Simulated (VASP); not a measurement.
# Re2B (I4/mcm) in VASP: notebook

The runs below take Re2B through single point, with r2SCAN.

Program: VASP 6.6.1. These are calculated values, not measurements. Logs are shortened: lines on timing, memory, paths and dates and some standing lists are left out, and cuts for length are marked.

## 1. The cell of the first run

It takes space group I4/mcm (No. 140, tetragonal). Conventional cell: a = 5.356 Å, b = 5.356 Å, c = 4.587 Å, α = 90.00°, β = 90.00°, γ = 90.00°. B (site symmetry 422) has 2 B at 2.29 Å and 8 Re at 2.30 Å within 3.0 Å. Within 3.0 Å of Re (site symmetry m2m) lie 4 B at 2.30 Å and 11 Re at 2.57 to 2.93 Å.

## 2. Single point, r2SCAN

POSCAR

```
Re2B
1.0
   -2.6779932891      2.6779932891      2.2933375467
    2.6779932891     -2.6779932891      2.2933375467
    2.6779932891      2.6779932891     -2.2933375467
B Re
2 4
Direct
    0.2500000000      0.2500000000      0.0000000000
    0.7500000000      0.7500000000      0.0000000000
    0.6699374032      0.1699374032      0.8398748064
    0.1699374032      0.3300625968      0.5000000000
    0.3300625968      0.8300625968      0.1601251936
    0.8300625968      0.6699374032      0.5000000000
```

INCAR.step1

```
ALGO = Normal
EDIFF = 1E-4
ENCUT = 520
GGA = PE
ISMEAR = 0
LASPH = True
LCHARG = False
LREAL = False
LWAVE = True
NBANDS = 26
NELM = 100
PREC = Accurate
SIGMA = 0.1
```

INCAR.step2

```
ALGO = Normal
EDIFF = 1E-7
ENCUT = 520
ISIF = 2
ISMEAR = 0
ISTART = 1
LASPH = True
LCHARG = False
LMIXTAU = True
LREAL = False
LWAVE = False
METAGGA = R2SCAN
NBANDS = 26
NELM = 100
PREC = Accurate
SIGMA = 0.1
```

KPOINTS

```
k-points
0
Gamma
  6 6 6
```

Potentials or basis: VASP PAW PBE potentials, release 64 (B, Re).

The run is started by

```
$ cat potpaw_PBE.64/B/POTCAR potpaw_PBE.64/Re/POTCAR > POTCAR
$ cp INCAR.step1 INCAR
$ mpirun -np 1 vasp_std > vasp.out
$ cp INCAR.step2 INCAR
$ mpirun -np 1 vasp_std > vasp.out
```

OUTCAR:

```text
EDIFF = 1E-7
   ENCUT = 520
   ISIF = 2
   ISMEAR = 0
   ISTART = 1
   LASPH = True
   LREAL = False
   METAGGA = R2SCAN
   NELM = 100
   PREC = Accurate

 ion  position               nearest neighbor table
   1  0.250  0.250  0.000-   5 2.30   3 2.30   4 2.30   4 2.30   6 2.30   6 2.30   5 2.30   3 2.30

   2  0.750  0.750  0.000-   5 2.30   3 2.30   6 2.30   6 2.30   4 2.30   4 2.30   3 2.30   5 2.30

   3  0.670  0.170  0.840-   1 2.30   2 2.30   1 2.30   2 2.30   5 2.57   5 2.59   5 2.59   6 2.81
                             4 2.81   4 2.81   6 2.81   6 2.93   4 2.93   4 2.93   6 2.93
   4  0.170  0.330  0.500-   2 2.30   1 2.30   1 2.30   2 2.30   6 2.57   6 2.59   6 2.59   3 2.81
                             5 2.81   5 2.81   3 2.81   3 2.93   5 2.93   3 2.93   5 2.93
   5  0.330  0.830  0.160-   1 2.30   2 2.30   1 2.30   2 2.30   3 2.57   3 2.59   3 2.59   6 2.81
                             4 2.81   6 2.81   4 2.81   4 2.93   6 2.93   6 2.93   4 2.93
   6  0.830  0.670  0.500-   1 2.30   2 2.30   2 2.30   1 2.30   4 2.57   4 2.59   4 2.59   5 2.81
                             3 2.81   3 2.81   5 2.81   5 2.93   3 2.93   3 2.93   5 2.93

  LATTYP: Found a body centered tetragonal cell.
 ALAT       =     5.3559865782
 C/A-ratio  =     0.8563641873

  Lattice vectors:

 A1 = (  -2.6779932891,   2.6779932891,   2.2933375467)
 A2 = (   2.6779932891,  -2.6779932891,   2.2933375467)
 A3 = (   2.6779932891,   2.6779932891,  -2.2933375467)

Analysis of symmetry for initial positions (statically):
=====================================================================
 Subroutine PRICEL returns:
 Original cell was already a primitive cell.

 Routine SETGRP: Setting up the symmetry group for a
 body centered tetragonal supercell.

 Subroutine GETGRP returns: Found 16 space group operations
 (whereof  8 operations were pure point group operations)
 out of a pool of 16 trial point group operations.

The static configuration has the point symmetry C_4h.
 The point group associated with its full space group is D_4h.

Analysis of symmetry for dynamics (positions and initial velocities):
=====================================================================
 Subroutine PRICEL returns:
 Original cell was already a primitive cell.

 Routine SETGRP: Setting up the symmetry group for a
 body centered tetragonal supercell.

 Subroutine GETGRP returns: Found 16 space group operations
 (whereof  8 operations were pure point group operations)
 out of a pool of 16 trial point group operations.

The dynamic configuration has the point symmetry C_4h.
 The point group associated with its full space group is D_4h.

 Subroutine INISYM returns: Found 16 space group operations
 (whereof  8 operations are pure point group operations),
 and found     1 'primitive' translations

----------------------------------------------------------------------------------------

                                     Primitive cell

  volume of cell :      65.7880

  direct lattice vectors                    reciprocal lattice vectors
    -2.677993289  2.677993289  2.293337547     0.000000000  0.186706965  0.218022855
     2.677993289 -2.677993289  2.293337547     0.186706965  0.000000000  0.218022855
     2.677993289  2.677993289 -2.293337547     0.186706965  0.186706965  0.000000000

  length of vectors
     4.427492882  4.427492882  4.427492882     0.287042604  0.287042604  0.264043522

  position of ions in fractional coordinates (direct lattice)
     0.250000000  0.250000000  0.000000000
     0.750000000  0.750000000  0.000000000
     0.669937403  0.169937403  0.839874806
     0.169937403  0.330062597  0.500000000
     0.330062597  0.830062597  0.160125194
     0.830062597  0.669937403  0.500000000

  ion indices of the primitive-cell ions
   primitive index   ion index
                 1           1
                 2           2
                 3           3
                 4           4
                 5           5
                 6           6

----------------------------------------------------------------------------------------

 KPOINTS: k-points

Automatic generation of k-mesh.
 Grid dimensions read from file:
 generate k-points for:    6    6    6

 Generating k-lattice:

  Cartesian coordinates                     Fractional coordinates (reciprocal lattice)
     0.000000000  0.031117828  0.036337143     0.166666667  0.000000000  0.000000000
     0.031117828  0.000000000  0.036337143     0.000000000  0.166666667  0.000000000
     0.031117828  0.031117828  0.000000000     0.000000000  0.000000000  0.166666667

  Length of vectors
     0.047840434  0.047840434  0.044007254

  Shift w.r.t. Gamma in fractional coordinates (k-lattice)
     0.000000000  0.000000000  0.000000000

 Subroutine IBZKPT returns following result:
 ===========================================

 Found     30 irreducible k-points:

 Following reciprocal coordinates:
            Coordinates               Weight
  0.000000  0.000000  0.000000      1.000000
  0.166667  0.000000 -0.000000      8.000000
  0.333333  0.000000 -0.000000      8.000000
  0.500000  0.000000 -0.000000      4.000000
  0.166667  0.166667 -0.000000      8.000000
  0.333333  0.166667 -0.000000     16.000000
[... 16 lines left out ...]
 -0.333333 -0.333333  0.166667      8.000000
 -0.166667 -0.333333  0.166667      8.000000
 [... further k-points ...]
   k-points           NKPTS =     30   k-points in BZ     NKDIM =     30   number of bands    NBANDS=     26
   number of dos      NEDOS =    301   number of ions     NIONS =      6
   total plane-waves  NPLWV =  46656
   dimension x,y,z NGX =    36 NGY =   36 NGZ =   36
   dimension x,y,z NGXF=    72 NGYF=   72 NGZF=   72
   ions per type =               2   4
   NGX,Y,Z   is equivalent  to a cutoff of  13.52, 13.52, 13.52 a.u.
   NGXF,Y,Z  is equivalent  to a cutoff of  27.03, 27.03, 27.03 a.u.
 SYSTEM =  unknown system
   PREC   = accura    normal or accurate (medium, high low for compatibility)
   ISTART =      1    job   : 0-new  1-cont  2-samecut
   ICHARG =      0    charge: 1-file 2-atom 10-const
   ISPIN  =      1    spin polarized calculation?
   LNONCOLLINEAR =      F non collinear calculations
   LSORBIT =      F    spin-orbit coupling
   LASPH  =      T    aspherical Exc in radial PAW
   ENCUT  =  520.0 eV  38.22 Ry    6.18 a.u.   8.23  8.23  8.23*2*pi/ulx,y,z
   NELM   =    100;   NELMIN=  2; NELMDL=  0     # of ELM steps
   EDIFF  = 0.1E-06   stopping-criterion for ELM
   LREAL  =      F    real-space projection
   EDIFFG = 0.1E-05   stopping-criterion for IOM
   NSW    =      0    number of steps for IOM
   IBRION =     -1    ionic relax: 0-MD 1-quasi-New 2-CG
   NFREE  =      0    steps in history (QN), initial steepest desc. (CG)
   ISIF   =      2    stress and relaxation
   ISYM   =      2    0-nonsym 1-usesym 2-fastsym
   POTIM  = 0.5000    time-step for ionic-motion
   TEBEG  =    0.0;   TEEND  =   0.0 temperature during run
   PSTRESS=    0.0 pullay stress
   NELECT =      34.0000    total number of electrons
   NUPDOWN=      -1.0000    fix difference up-down
   EMIN   =  10.00;   EMAX   =-10.00  energy-range for DOS
   EFERMI =   0.00;   METHOD = LEGACY
   ISMEAR =     0;   SIGMA  =   0.10  broadening in eV -4-tet -1-fermi 0-gaus
   EFERMI_NEDOS =   21; number of points for ismear=-14 and -15
   IALGO  =     38    algorithm
   IMIX   =      4    mixing-type and parameters
     AMIX     =   0.40;   BMIX     =  1.00
     AMIX_MAG =   1.60;   BMIX_MAG =  1.00
  volume/ion in A,a.u.               =      10.96        73.99
  Fermi-wavevector in a.u.,A,eV,Ry     =   1.313768  2.482662 23.483486  1.725987
  Thomas-Fermi vector in A             =   2.444068
   LORBIT       =      0    0 simple, 1 ext, 2 COOP (PROOUT), +10 PAW based schemes
   METAGGA = R2SCAN    functional components
   LHFCALC =     F    Hartree Fock is set to
   AEXX    =    0.0000 exact exchange contribution
   IVDW    =     0    specifies the selected vdW correction
   LEPSILON=     F    determine dielectric tensor
   LRPA    =     F    only Hartree local field effects (RPA)
 non-spin polarized calculation
 Gauss-broadening in eV      SIGMA  =   0.10
  energy-cutoff  :      520.00
  volume of cell :       65.79
 maximum number of plane-waves:      1805
 NGX is ok and might be reduce to    36
   NGX = 17   NGY = 17   NGZ = 17

 number of electron      34.0000001 magnetization

 Free energy of the ion-electron system (eV)
  ---------------------------------------------------
  ext. energy  EPLUGINS =         0.00000000
  ---------------------------------------------------
  free energy    TOTEN  =      -225.32990073 eV

  energy without entropy =     -225.31955554  energy(sigma->0) =     -225.32472813

 E-fermi :   9.8300     XC(G=0): -15.2688

 val. band max:        9.8212647817   @ k =   0.0000   0.0000   0.0000
 cond. band min:       9.8384547293   @ k =   0.1667   0.1667   0.1667
 fundamental gap:      0.0171899477
 Fermi energy:         9.8299762893

 k-point     1 :       0.0000    0.0000    0.0000
  band No.  band energies     occupation
      1      -4.7304      2.00000
      2      -0.4557      2.00000
      3       2.0224      2.00000
      4       3.3705      2.00000
      5       3.3705      2.00000
      6       3.6603      2.00000
[... 18 lines left out ...]
     25      15.0824      0.00000
     26      15.1265      0.00000

 k-point     2 :       0.1667    0.0000   -0.0000
  band No.  band energies     occupation
      1      -4.3096      2.00000
      2      -0.4245      2.00000
      3       1.8259      2.00000
      4       2.7182      2.00000
      5       3.1257      2.00000
      6       3.5746      2.00000
[... 18 lines left out ...]
     25      15.5256      0.00000
[... 608 lines left out ...]
     25      14.0268      0.00000
     26      14.0281      0.00000

 k-point    24 :      -0.1667   -0.3333    0.1667
  band No.  band energies     occupation
      1      -2.6859      2.00000
      2      -0.9267      2.00000
      3       1.3081      2.00000
      4       1.6819      2.00000
      5       2.3292      2.00000
      6       3.5905      2.00000
[... 18 lines left out ...]
     25      14.1593      0.00000
     26      14.3359      0.00000

 [... further k-points ...]

------------------------ aborting loop because EDIFF is reached ----------------------------------------

  FORCE on cell =-STRESS in cart. coord.  units (eV):
  Direction    XX          YY          ZZ          XY          YZ          ZX
  --------------------------------------------------------------------------------------
  -------------------------------------------------------------------------------------
  Total       10.1816607     10.1816607      8.3842988      0.0000000     -0.0000000      0.0000000
  in kB      247.9603616    247.9603616    204.1880824      0.0000000     -0.0000000      0.0000000
  external PRESSURE =     233.3696019 kB  Pullay stress =       0.0000000 kB

 VOLUME and BASIS-vectors are now :
 -----------------------------------------------------------------------------
  energy-cutoff  :      520.00
  volume of cell :       65.79
      direct lattice vectors                 reciprocal lattice vectors
    -2.677993289  2.677993289  2.293337547     0.000000000  0.186706965  0.218022855
     2.677993289 -2.677993289  2.293337547     0.186706965  0.000000000  0.218022855
     2.677993289  2.677993289 -2.293337547     0.186706965  0.186706965  0.000000000

 POSITION                                       TOTAL-FORCE (eV/Angst)
 -----------------------------------------------------------------------------------
      0.00000      0.00000      1.14667        -0.000000     -0.000000      0.000000
      0.00000      0.00000      3.44001         0.000000     -0.000000      0.000000
      0.91018      3.58818      0.00000        -0.443243     -0.443243      0.000000
      1.76781      0.91018      0.00000         0.443243     -0.443243      0.000000
      1.76781     -0.91018      2.29334         0.443243      0.443243     -0.000000
      0.91018      1.76781      2.29334        -0.443243      0.443243      0.000000
 -----------------------------------------------------------------------------------
    total drift:                                0.000000      0.000000     -0.000000

  FREE ENERGIE OF THE ION-ELECTRON SYSTEM (eV)
  ---------------------------------------------------
  free  energy   TOTEN  =      -225.3299007307 eV

  energy  without entropy=     -225.3195555358  energy(sigma->0) =     -225.32472813
```

It took 4 min on 1 thread of Oxide Virtual Turin-like, shared host; peak memory 0.2 GiB.

What came out:

```yaml
Free_energy: -225.3299 eV
Pressure: 23.3 GPa
Largest_force: 0.627 eV/Å
Band_gap_on_the_k_mesh: zero (bands 17 and 18 overlap by 1.92 eV)
```

Forces on the atoms (eV/Å):
```
B    0.000  0.000  0.000
B    0.000  0.000  0.000
Re  -0.443 -0.443  0.000
Re   0.443 -0.443  0.000
Re   0.443  0.443  0.000
Re  -0.443  0.443  0.000
```

Caveat: the cell stands under pressure; the PAW data sets were made with another functional, which shifts forces and pressure a little; spin-orbit coupling is left out, which moves the levels of the heavy elements.

## 3. Single point, r2SCAN

This run uses another cell than the first one, of 11.49 Å³/atom.

POSCAR

```
Re2B
1.0
   -2.7487521198      2.7487521198      2.2810932147
    2.7487521198     -2.7487521198      2.2810932147
    2.7487521198      2.7487521198     -2.2810932147
B Re
2 4
Direct
    0.2500000000      0.2500000000      0.0000000000
    0.7500000000      0.7500000000      0.0000000000
    0.6650422707      0.1650422707      0.8300845413
    0.1650422707      0.3349577293      0.5000000000
    0.3349577293      0.8349577293      0.1699154587
    0.8349577293      0.6650422707      0.5000000000
```

INCAR.step1

```
  PREC = Accurate
  ENCUT = 520
  ISMEAR = 0
  SIGMA = 0.1
  LREAL = False
  LASPH = True
  NELM = 80
  NBANDS = 26
  GGA = PE
  ALGO = Normal
  EDIFF = 1E-4
  LWAVE = True
  LCHARG = False
```

INCAR.step2

```
  PREC = Accurate
  ENCUT = 520
  EDIFF = 1E-6
  ISMEAR = 0
  SIGMA = 0.1
  LREAL = False
  LASPH = True
  NELM = 80
  ALGO = Normal
  ISIF = 2
  LWAVE = False
  LCHARG = False
  METAGGA = R2SCAN
  LMIXTAU = True
  NBANDS = 26
  ISTART = 1
```

KPOINTS

```
Automatic mesh
0
Gamma
  6 6 6
```

Potentials or basis: VASP PAW PBE potentials, release 64 (B, Re).

The run is started by

```
$ cat potpaw_PBE.64/B/POTCAR potpaw_PBE.64/Re/POTCAR > POTCAR
$ cp INCAR.step1 INCAR
$ mpirun -np 1 vasp_std > vasp.out
$ cp INCAR.step2 INCAR
$ mpirun -np 1 vasp_std > vasp.out
```

Run time: 5 min. Hardware: 1 thread of Oxide Virtual Turin-like, shared host; peak memory 0.2 GiB.

The run converged. Its results:

```
Free energy            : -225.6286 eV
Pressure               : 1.3 GPa
Largest force          : 0.069 eV/Å
Band gap on the k mesh : zero (bands 17 and 18 overlap by 1.62 eV)
```

Forces in eV/Å, atoms in the order of the input:
```
B    0.000  0.000  0.000
B    0.000  0.000  0.000
Re  -0.049 -0.049  0.000
Re   0.049 -0.049  0.000
Re   0.049  0.049  0.000
Re  -0.049  0.049  0.000
```

Stress tensor (GPa, compression positive):
```
1.33 0.00 0.00
0.00 1.33 0.00
0.00 0.00 1.20
```

Levels at points of the mesh, in eV from the Fermi level:
```tsv
k point	band 13	band 14	band 15	band 16	band 17	band 18	band 19	band 20	band 21	band 22
(0.00, 0.00, 0.00)	-2.61	-2.12	-1.67	-0.96	-0.96	0.18	1.03	1.03	2.37	4.43
(0.50, 0.00, 0.00)	-2.98	-2.98	-1.10	-1.10	0.52	0.52	1.18	1.18	1.49	1.49
(0.50, 0.50, 0.00)	-2.42	-2.25	-1.89	-1.02	-0.87	-0.36	1.55	2.23	2.84	2.86
(0.50, 0.50, 0.50)	-3.34	-3.34	-2.30	-1.51	-1.10	-1.10	0.79	1.66	1.66	2.00
```

Caveat: the PAW data sets were made with another functional, which shifts forces and pressure a little; spin-orbit coupling is left out, which moves the levels of the heavy elements.

(Continued in part 2 of 2.)

The gap in the log of VASP goes by the Fermi energy; the results here count the filled bands.